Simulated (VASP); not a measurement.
# Quasiparticle energies of Al2O3 in VASP, part 4 of 6

How does the gap of Al2O3 change from the starting functional to GW? The cell has space group R-3, a computed entry that need not be the common form of this compound. The start is a computed cell from the Materials Project.

VASP 6.6.1, plane waves and PAW; the level of theory is named at each step.

So far, gap on the k-mesh (eV): step 4 (empty bands) 5.99.

## (5) evGW0 (continued)

Level of this step: evGW0 on LDA; plane waves and PAW (Al_GW, O_GW) (VASP).

From OUTCAR (step 5):

```text
   k-points           NKPTS =     14   k-points in BZ     NKDIM =     64   number of bands    NBANDS=    372

   NELECT =      48.0000    total number of electrons

 E-fermi :   7.3010

 QP shifts <psi_nk| G(iteration)W_0 |psi_nk>: iteration 1
 for sc-GW calculations column KS-energies equals QP-energies in previous step
 and V_xc(KS)=  KS-energies - (<T + V_ion + V_H > + <T+V_H+V_ion>^1  + <V_x>^1)
 k-point   1 :       0.0000    0.0000    0.0000
  band No.  KS-energies  QP-energies   sigma(KS)   V_xc(KS)     V^pw_x(r,r')   Z            occupation Imag(sigma)
    ...
     21       3.5408       2.2457     -21.1812     -19.5573     -25.2043       0.7975       2.0000       0.0963
     22       4.2548       3.0659     -21.5216     -20.0380     -25.4215       0.8013       2.0000       0.0913
     23       4.2964       3.0988     -21.6094     -20.1127     -25.5385       0.8002       2.0000       0.0923
     24       4.2964       3.0988     -21.6094     -20.1127     -25.5385       0.8002       2.0000       0.0923
     25      10.2936      11.8030     -11.9014     -13.6870      -8.3203       0.8453       0.0000      -0.0592
     26      13.1201      14.8033     -10.2744     -12.2673      -6.2244       0.8446       0.0000      -0.0767
     27      14.9343      16.9647     -10.3156     -12.7366      -6.0777       0.8386       0.0000      -0.0815
     28      15.7846      17.5102      -9.9442     -12.0093      -5.7273       0.8356       0.0000      -0.0898
    ...

 k-point   2 :       0.2500    0.0000    0.0000
  band No.  KS-energies  QP-energies   sigma(KS)   V_xc(KS)     V^pw_x(r,r')   Z            occupation Imag(sigma)
    ...
     21       3.4223       2.1279     -21.1647     -19.5444     -25.1255       0.7988       2.0000       0.0945
     22       3.8275       2.5558     -21.1072     -19.5134     -25.0802       0.7979       2.0000       0.0948
     23       4.2001       2.9752     -21.4916     -19.9594     -25.4672       0.7995       2.0000       0.0935
     24       4.2516       3.0514     -21.5820     -20.0822     -25.5278       0.8003       2.0000       0.0922
     25      11.4786      13.1213     -12.5843     -14.5413      -9.0069       0.8394       0.0000      -0.0626
     26      13.8342      15.6151     -10.6131     -12.7399      -6.5556       0.8374       0.0000      -0.0799
     27      14.1255      16.0010     -10.3333     -12.5587      -6.1903       0.8428       0.0000      -0.0772
     28      14.8831      16.7144     -10.5186     -12.6985      -6.3044       0.8400       0.0000      -0.0817
    ...

 QP shifts <psi_nk| G(iteration)W_0 |psi_nk>: iteration 2
 k-point   1 :       0.0000    0.0000    0.0000
  band No. old QP-enery  QP-energies   sigma(KS)   T+V_ion+V_H  V^pw_x(r,r')   Z            occupation Imag(sigma)
    ...
     21       2.2457       2.0060     -21.1524      23.0981     -25.2043       0.7993       2.0000       0.0982
     22       3.0659       2.8392     -21.5088      24.2928     -25.4215       0.8041       2.0000       0.0927
     23       3.0988       2.8710     -21.5940      24.4090     -25.5385       0.8029       2.0000       0.0936
     24       3.0988       2.8710     -21.5940      24.4090     -25.5385       0.8029       2.0000       0.0936
     25      11.8030      11.9382     -12.0180      23.9806      -8.3203       0.8473       0.0000      -0.0654
     26      14.8033      14.9479     -10.4126      25.3873      -6.2244       0.8434       0.0000      -0.0798
     27      16.9647      17.1279     -10.5103      27.6709      -6.0777       0.8334       0.0000      -0.0901
     28      17.5102      17.6683     -10.0936      27.7938      -5.7273       0.8319       0.0000      -0.0955
    ...

 QP shifts <psi_nk| G(iteration)W_0 |psi_nk>: iteration 3
 k-point   1 :       0.0000    0.0000    0.0000
  band No. old QP-enery  QP-energies   sigma(KS)   T+V_ion+V_H  V^pw_x(r,r')   Z            occupation Imag(sigma)
    ...
     21       2.0060       1.9610     -21.1483      23.0981     -25.2043       0.7997       2.0000       0.0986
     22       2.8392       2.7966     -21.5065      24.2928     -25.4215       0.8044       2.0000       0.0930
     23       2.8710       2.8281     -21.5914      24.4090     -25.5385       0.8032       2.0000       0.0939
     24       2.8710       2.8281     -21.5914      24.4090     -25.5385       0.8032       2.0000       0.0939
     25      11.9382      11.9449     -12.0345      23.9806      -8.3203       0.8477       0.0000      -0.0651
     26      14.9479      14.9582     -10.4273      25.3873      -6.2244       0.8430       0.0000      -0.0809
     27      17.1279      17.1394     -10.5292      27.6709      -6.0777       0.8332       0.0000      -0.0909
     28      17.6683      17.6798     -10.1118      27.7938      -5.7273       0.8315       0.0000      -0.0965
    ...

 QP shifts <psi_nk| G(iteration)W_0 |psi_nk>: iteration 4
 k-point   1 :       0.0000    0.0000    0.0000
  band No. old QP-enery  QP-energies   sigma(KS)   T+V_ion+V_H  V^pw_x(r,r')   Z            occupation Imag(sigma)
    ...
     21       1.9610       1.9525     -21.1478      23.0981     -25.2043       0.7998       2.0000       0.0987
     22       2.7966       2.7885     -21.5062      24.2928     -25.4215       0.8045       2.0000       0.0930
     23       2.8281       2.8200     -21.5911      24.4090     -25.5385       0.8032       2.0000       0.0939
     24       2.8281       2.8200     -21.5911      24.4090     -25.5385       0.8032       2.0000       0.0939
     25      11.9449      11.9442     -12.0365      23.9806      -8.3203       0.8478       0.0000      -0.0650
     26      14.9582      14.9583     -10.4290      25.3873      -6.2244       0.8430       0.0000      -0.0811
     27      17.1394      17.1397     -10.5311      27.6709      -6.0777       0.8330       0.0000      -0.0909
     28      17.6798      17.6801     -10.1137      27.7938      -5.7273       0.8316       0.0000      -0.0966
    ...

[... 7 parts as in an earlier step ...]

[... 29 further parts left out ...]
```

This step gave:

```
quasiparticle gap on the mesh                 : 9.119 eV
smallest direct quasiparticle gap on the mesh : 9.124 eV
gap of the starting orbitals on the mesh      : 5.985 eV
```

QP gap by iteration, by row:

```tsv
iteration	gap (eV)	direct gap (eV)
1	8.699	8.704
2	9.062	9.067
3	9.111	9.117
4	9.119	9.124
```

GW takes the gap from 5.985 to 9.119 eV. The last pass still moved it by +8 meV. The value holds for 372 bands, ENCUTGW = 150 eV and this mesh, and isn't shown to be converged in them.

Measured cost of this study's runs, whether or not they are used above (VASP, LDA, Al2O3, 10 atoms), all on 4 MPI ranks of Intel Xeon 6975P-C (Granite Rapids), shared host:

| run | k-mesh | cutoff | bands | screening cutoff | wall time |
| --- | --- | --- | --- | --- | --- |
| relaxation of atoms | 5×5×5 | 520 eV | – | – | 21 s |
| SCF and bands | 4×4×4 | 440 eV | – | – | 22 s |
| empty bands | 4×4×4 | 440 eV | – | – | 30 s |
| ALGO = EVGW0 | 4×4×4 | 440 eV | 372 | 150 eV | 39 min |
| ALGO = EVGW | 4×4×4 | 440 eV | 372 | 150 eV | 39 min |

Each time is that of one step. Some steps read the files of earlier runs, which need not all be listed here.

(Part 4 of 6 ends here.)

[Lines on the potential files, build, host, timing and source positions are cut from VASP's logs without a mark.]

[Logs are printed without paths, hosts, clocks, repeated set-up lines and the standing remarks that a program may print on its own settings, such as how far it seeks lower states.]

[Hosts, paths, dates, database ids (printed as entryN), source tags and the programs' standing remarks are cut or masked in the printed files.]

[Pressures printed for these runs are not shown converged in the cutoff: they can be off by several GPa and have the wrong sign.]

[In band tables of VASP the shares of atoms and orbitals are scaled to a sum of 1 inside the atoms' spheres.]
